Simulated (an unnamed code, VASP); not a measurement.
## ZnS: VASP beside the unnamed code

Aim: how closely do two programs agree when they are given the same cell, functional and k mesh? The cell is taken from a series of runs on this material, whose earlier steps may have relaxed, scaled, displaced or heated it; both programs get it as it stands.

Calculated with the unnamed code; plane waves, with VASP 6.6.1 beside it; PBE.

## (1) Set-up

Symmetry: F-43m, No. 216, cubic system. The conventional cell has a = 5.444 Å, b = 5.444 Å, c = 5.444 Å, α = 90.00°, β = 90.00°, γ = 90.00°. S has 4 Zn at 2.36 Å nearest. Nearest to Zn lie 4 S at 2.36 Å. Farther neighbours and most contacts between anions are not listed.

## (2) the unnamed code: zone-centre phonons, PBE, pair 1

The unnamed code runs on its PAW soft_1 files.

Second derivatives magnify differences that forces hide, and they need a tight electronic threshold.

The input, input.yaml:

```yaml
crystal:
  lattice:
    - [0.0, 2.7218308585, 2.7218308585]
    - [2.7218308585, 0.0, 2.7218308585]
    - [2.7218308585, 2.7218308585, 0.0]
  atoms:
    - { symbol: S, position: [0.0, 0.0, 0.0] }
    - { symbol: Zn, position: [0.75, 0.75, 0.75] }
kpoints:
  mp_grid: { grid: [12, 12, 12] }
hamiltonian:
  xc: pbe
  pseudopotentials: { kind: paw, paw: { folder: soft_1 } }
scf:
  occupations: { method: fixed }
output:
  eigenvalues: true
phonons:
  method: dfpt
  dielectric: true
  rigid_motions: translations
```

Launch:

```console
> dft run input.yaml --threads 4 --pin off --max-ram 10240MiB --backend cpu --events-out ev --progress --plain --runs-dir out
```

Numbers of over 12 decimals in the logs are rounded to 6 here.

The program printed:

```text
Engine: dft, aarch64-unknown-linux-gnu
Pseudopotentials: kind: paw
Pseudopotential: S, paw, valence charge 6, recommended cutoff 420 eV (normal), soft_1/S.paw
Pseudopotential: Zn, paw, valence charge 12, recommended cutoff 420 eV (normal), soft_1/Zn.paw
Functional definition: PBE
  parameter kappa = 0.804
  parameter beta = 0.066725
  exchange = pbe_x(kappa = kappa, mu = beta*pi^2/3)
  correlation = pbe_c(beta = beta)
Crystal: 2 atoms, lattice volume = 40.329 Å³
Basis set: ecut = 420 eV, 749 PW (Γ), exchange–correlation on 54×54×54 points (8 copies of the dense FFT grid, shifted against one another)
Bands: 13, of which v1, the nominal top of the filled ones, is band 9 counted from 1 (8 counted from 0)
Symmetry: 24 space group operations
k-points: 280 of 1728 (irreducible under 4 space group operations, time reversal used)
Non-local potential: S, projectors of the file, l = 0: 2, l = 1: 2, l = 2: 1
Non-local potential: Zn, projectors of the file, l = 0: 2, l = 1: 2, l = 2: 3, l = 3: 1
PAW form: soft (Blöchl's): semilocal exchange-correlation on the pseudo side does not see the compensation charge
PAW one-centre angular grid: S, 110 points (default); XC on 64 Gauss nodes
PAW one-centre angular grid: Zn, 590 points (default); XC on 64 Gauss nodes
Initial density: superposition of atomic densities (chi_scale 0.1, normalization cell, long waves kept (reshape's long-wave potential 0.00 eV rms))
Initial wavefunctions: pseudopotential atomic-orbital guess
Functional: x = pbe(κ = 0.804, μ = 0.219515), c = pbe(β = 0.066725)
SCF iter   1: F=—  HF=-4222.829568 eV  |F-HF|=—  |Δ(HF+E_count)|=         —  Δρ=4.12e-2  dr2=4.13e-1  ethr=3.10e-3  ⟨swp⟩=5.1  Hψ=21702  notcnv=0  defer=533
preconditioner: auto → none  [insulator: Δε(μ)=2.210 eV  Ē_g=12.455 eV  n_scr=14 (ndim 8)  ℏωp=24.8 eV  f_vac=0.000  ε∞_Penn≈5.0]
SCF iter   2: F=—  HF=-4222.747686 eV  |F-HF|=—  |Δ(HF+E_count)|=   8.19e-2  Δρ=1.43e-2  dr2=4.60e-2  ethr=2.29e-3  ⟨swp⟩=2.0  Hψ=8699  notcnv=0  defer=540
SCF iter   3: F=—  HF=-4222.739478 eV  |F-HF|=—  |Δ(HF+E_count)|=   8.21e-3  Δρ=1.04e-2  dr2=2.11e-2  ethr=2.55e-4  ⟨swp⟩=2.0  Hψ=6464  notcnv=0  defer=552
SCF iter   4: F=—  HF=-4222.736186 eV  |F-HF|=—  |Δ(HF+E_count)|=   3.29e-3  Δρ=2.40e-3  dr2=1.71e-3  ethr=1.17e-4  ⟨swp⟩=2.0  Hψ=8672  notcnv=0  defer=552
SCF iter   5: F=—  HF=-4222.736117 eV  |F-HF|=—  |Δ(HF+E_count)|=   6.93e-5  Δρ=6.22e-4  dr2=8.84e-5  ethr=9.51e-6  ⟨swp⟩=2.2  Hψ=6136  notcnv=0  defer=552
SCF iter   6: F=—  HF=-4222.736156 eV  |F-HF|=—  |Δ(HF+E_count)|=   3.87e-5  Δρ=9.15e-5  dr2=1.57e-6  ethr=4.91e-7  ⟨swp⟩=2.7  Hψ=6377  notcnv=0  defer=318
SCF iter   7: F=—  HF=-4222.736156 eV  |F-HF|=—  |Δ(HF+E_count)|=   1.49e-8  Δρ=1.10e-5  dr2=3.36e-8  ethr=8.70e-9  ⟨swp⟩=2.0  Hψ=5679  notcnv=0
SCF iter   8: F=—  HF=-4222.736156 eV  |F-HF|=—  |Δ(HF+E_count)|=   8.73e-9  Δρ=8.73e-7  dr2=2.72e-10  ethr=1.87e-10  ⟨swp⟩=2.0  Hψ=5920  notcnv=0
SCF iter   9: F=-4222.736156 eV  HF=-4222.736156 eV  |F-HF|=4.18e-11  |Δ(HF+E_count)|=  1.24e-10  Δρ=3.08e-7  dr2=1.64e-11  ethr=1.00e-12  ⟨swp⟩=9.1  Hψ=27392  notcnv=0
SCF 1 converged in 9 iterations: F = -4222.736156 eV  dr2 = 1.64e-11
  greatest PAW one-centre occupation: 0.984 electrons in one spin orbital (limit 2), on the Zn atom at site 1 (counted from 0), in its partial waves of l = 2
NSCF: frozen V_eff on 1 k-points
DFPT response loops at Γ: preconditioner auto → none (the input reference at scf.mixing.eps_inf says where Resta's filter doesn't serve); β = 0.50; Broyden in place of MSR1
── the response to a field inside a basis, on 12×12×12 k-points: an SCF that follows is theirs, and a resumed run solves both again ──
Bands: 10, of which v1, the nominal top of the filled ones, is band 9 counted from 1 (8 counted from 0)
k-points: 182 of 1728 (irreducible under 6 space group operations, time reversal used)
Initial density: handed on by an earlier stage of this run
Initial wavefunctions: pseudopotential atomic-orbital guess (no wavefunctions were taken with the density)
Eigensolver: Dense (182 Hₖ)
SCF iter   1: F=—  HF=-4222.736507 eV  |F-HF|=—  |Δ(HF+E_count)|=         —  Δρ=3.53e-4  dr2=1.83e-5  ethr=1.00e-1
preconditioner: auto → none  [insulator: Δε(μ)=2.172 eV  Ē_g=9.768 eV  n_scr=14 (ndim 8)  ℏωp=24.8 eV  f_vac=0.027  ε∞_Penn≈7.5]
SCF iter   2: F=—  HF=-4222.736503 eV  |F-HF|=—  |Δ(HF+E_count)|=   4.23e-6  Δρ=3.96e-4  dr2=2.72e-5  ethr=1.02e-7
SCF iter   3: F=—  HF=-4222.736518 eV  |F-HF|=—  |Δ(HF+E_count)|=   1.48e-5  Δρ=3.67e-4  dr2=3.18e-5  ethr=1.02e-7
SCF iter   4: F=-4222.736502 eV  HF=-4222.736502 eV  |F-HF|=1.80e-8  |Δ(HF+E_count)|=   1.57e-5  Δρ=1.67e-5  dr2=5.74e-8  ethr=1.02e-7
SCF 1 converged in 4 iterations: F = -4222.736502 eV  dr2 = 5.74e-8
  greatest PAW one-centre occupation: 0.983 electrons in one spin orbital (limit 2), on the Zn atom at site 1 (counted from 0), in its partial waves of l = 2
DFPT response loops at Γ: mixed as the last ones told, above
SCF converged after 9 iterations
Free energy (F): -4222.736156 eV
Harris-Foulkes:  -4222.736156 eV  (|F-HF|=4.18e-11)
Internal energy: -4222.736156 eV  (E = F + TS)
E sigma→0 (E₀):  -4222.736156 eV
Fermi energy:    5.489457 eV
--- Per-component energies (eV) ---
  E_band       = 1.017953
  E_kinetic    = 252.595787
  E_local      = -2281.655362  (includes V_loc(G=0)·N_el)
  E_nonlocal   = 854.874689
  E_hartree    = 869.338428
  E_xc         = -167.099001
  E_vxc        = -133.387375  (∫ρ·V_xc dr)
  E_paw        = -2506.543071  (= ΣΔE_a)
  E_vpaw       = -430.086158  (= ΣTr[D̂ρ^β])
  E_aug_tail   = -0.000270  (compensation charges beyond the density's cutoff)
  E_ewald      = -1244.247357
  E_smearing   = -0.000000  (= −TS)
  E_closure    = -0.000000  (closes the sum)
  Σ components = -4222.736156   (vs F -4222.736156, Δ=0.00e0)
--- Band table (eV; the first three rows and the last of 280) ---
  k-point 0: bands = [... 5 lower, -0.2908, 5.4895, 5.4895, 5.4895, 7.5005, 11.8735, 11.8735, 11.8735]
  k-point 1: bands = [... 5 lower, -0.2918, 4.9065, 5.4234, 5.4234, 7.9693, 11.7937, 11.9908, 11.9908]
  k-point 2: bands = [... 5 lower, -0.2926, 3.8315, 5.2528, 5.2528, 8.6176, 11.8292, 12.2621, 12.2621]
  k-point 279: bands = [... 5 lower, 0.0878, 1.0030, 2.8453, 2.8605, 11.1864, 11.4080, 13.2933, 13.6945]
--- Phonons (Γ-DFPT): 2 representative perturbations + reference, on 280 of 1728 k-points (Σ response iterations 6) ---
  k mesh reduced under 4 symmetry operations, with k and −k counted as one. Each operation leaves every solved perturbation unchanged. A smaller set is not considered because the run solves the response to a homogeneous field
  ASR residual: 2.477e-4 → 0.000e0 eV/Å²; symmetrization residual: 5.271e-6 eV/Å²
  ASR residual per site (eV/Å²): 4.04e-5 2.48e-4
  Γ frequencies (cm⁻¹): 0.00 0.00 0.00 260.14 260.14 260.14
  ε∞ (high-frequency dielectric tensor):
        5.935830    -0.000000     0.000000
       -0.000000     5.935830     0.000000
        0.000000     0.000000     5.935830
  ε⁰ (static dielectric tensor: ions relaxed, cell fixed):
        9.347280    -0.000000     0.000000
       -0.000000     9.347280    -0.000000
        0.000000    -0.000000     9.347280
  ε⁰ − ε∞ (ionic part):
        3.411450    -0.000000     0.000000
       -0.000000     3.411450    -0.000000
        0.000000    -0.000000     3.411450
  softest optical mode at Γ: 260.14 cm⁻¹; the repairs (sum rule, projections) moved no ω² at Γ by more than (1.14 cm⁻¹)²
  Born effective charges Z* (e; rows j = field, columns β = displacement):
    site 0:
        -2.01751    0.00000    0.00000
         0.00000   -2.01751   -0.00000
        -0.00000   -0.00000   -2.01751
    site 1:
         2.01751   -0.00000   -0.00000
        -0.00000    2.01751    0.00000
         0.00000    0.00000    2.01751
  Z* charge neutrality: 4.024e-4 e pre-enforcement
  solved inside a basis spanned on kpoints, on 12×12×12 k-points, its susceptibility summed on 16×16×16: ε∞ is read to err by 1.5e-2, Z* by 1.3e-2 e (field_mesh: kpoints solves on kpoints); Z* is corrected for what the basis lacks
  optical modes at Γ without the LO–TO term, one row a degenerate level:
      ω (cm⁻¹)  modes    IR ((D/Å)²/amu)
        260.14      3            13.0961
  optical modes at Γ + LO–TO along q̂ = [1.0000, 0.0000, 0.0000]:
      ω (cm⁻¹)  modes    IR ((D/Å)²/amu)
        260.14      2             8.7307
        326.45      1             4.3654
  optical modes at Γ + LO–TO along q̂ = [0.0000, 1.0000, 0.0000]:
      ω (cm⁻¹)  modes    IR ((D/Å)²/amu)
        260.14      2             8.7307
        326.45      1             4.3654
  optical modes at Γ + LO–TO along q̂ = [0.0000, 0.0000, 1.0000]:
      ω (cm⁻¹)  modes    IR ((D/Å)²/amu)
        260.14      2             8.7307
        326.45      1             4.3654
```

Run time: 35 s. Hardware: 4 threads of Arm Neoverse V1, shared host; peak memory 0.81 GiB.

The column dr2 measures how far the density is from self-consistency, as an energy; F and HF (Harris–Foulkes) agree once it is small.

(Continued in part 2 of 3.)

[Lines on the potential files, build, host, timing and source positions are cut from VASP's logs without a mark.]

[Logs are printed without paths, hosts, clocks, repeated set-up lines and the standing remarks that a program may print on its own settings, such as how far it seeks lower states.]

[Hosts, paths, dates, database ids (printed as entryN), source tags and the programs' standing remarks are cut or masked in the printed files.]

[VASP runs that did not converge can be left out without a line of their own.]
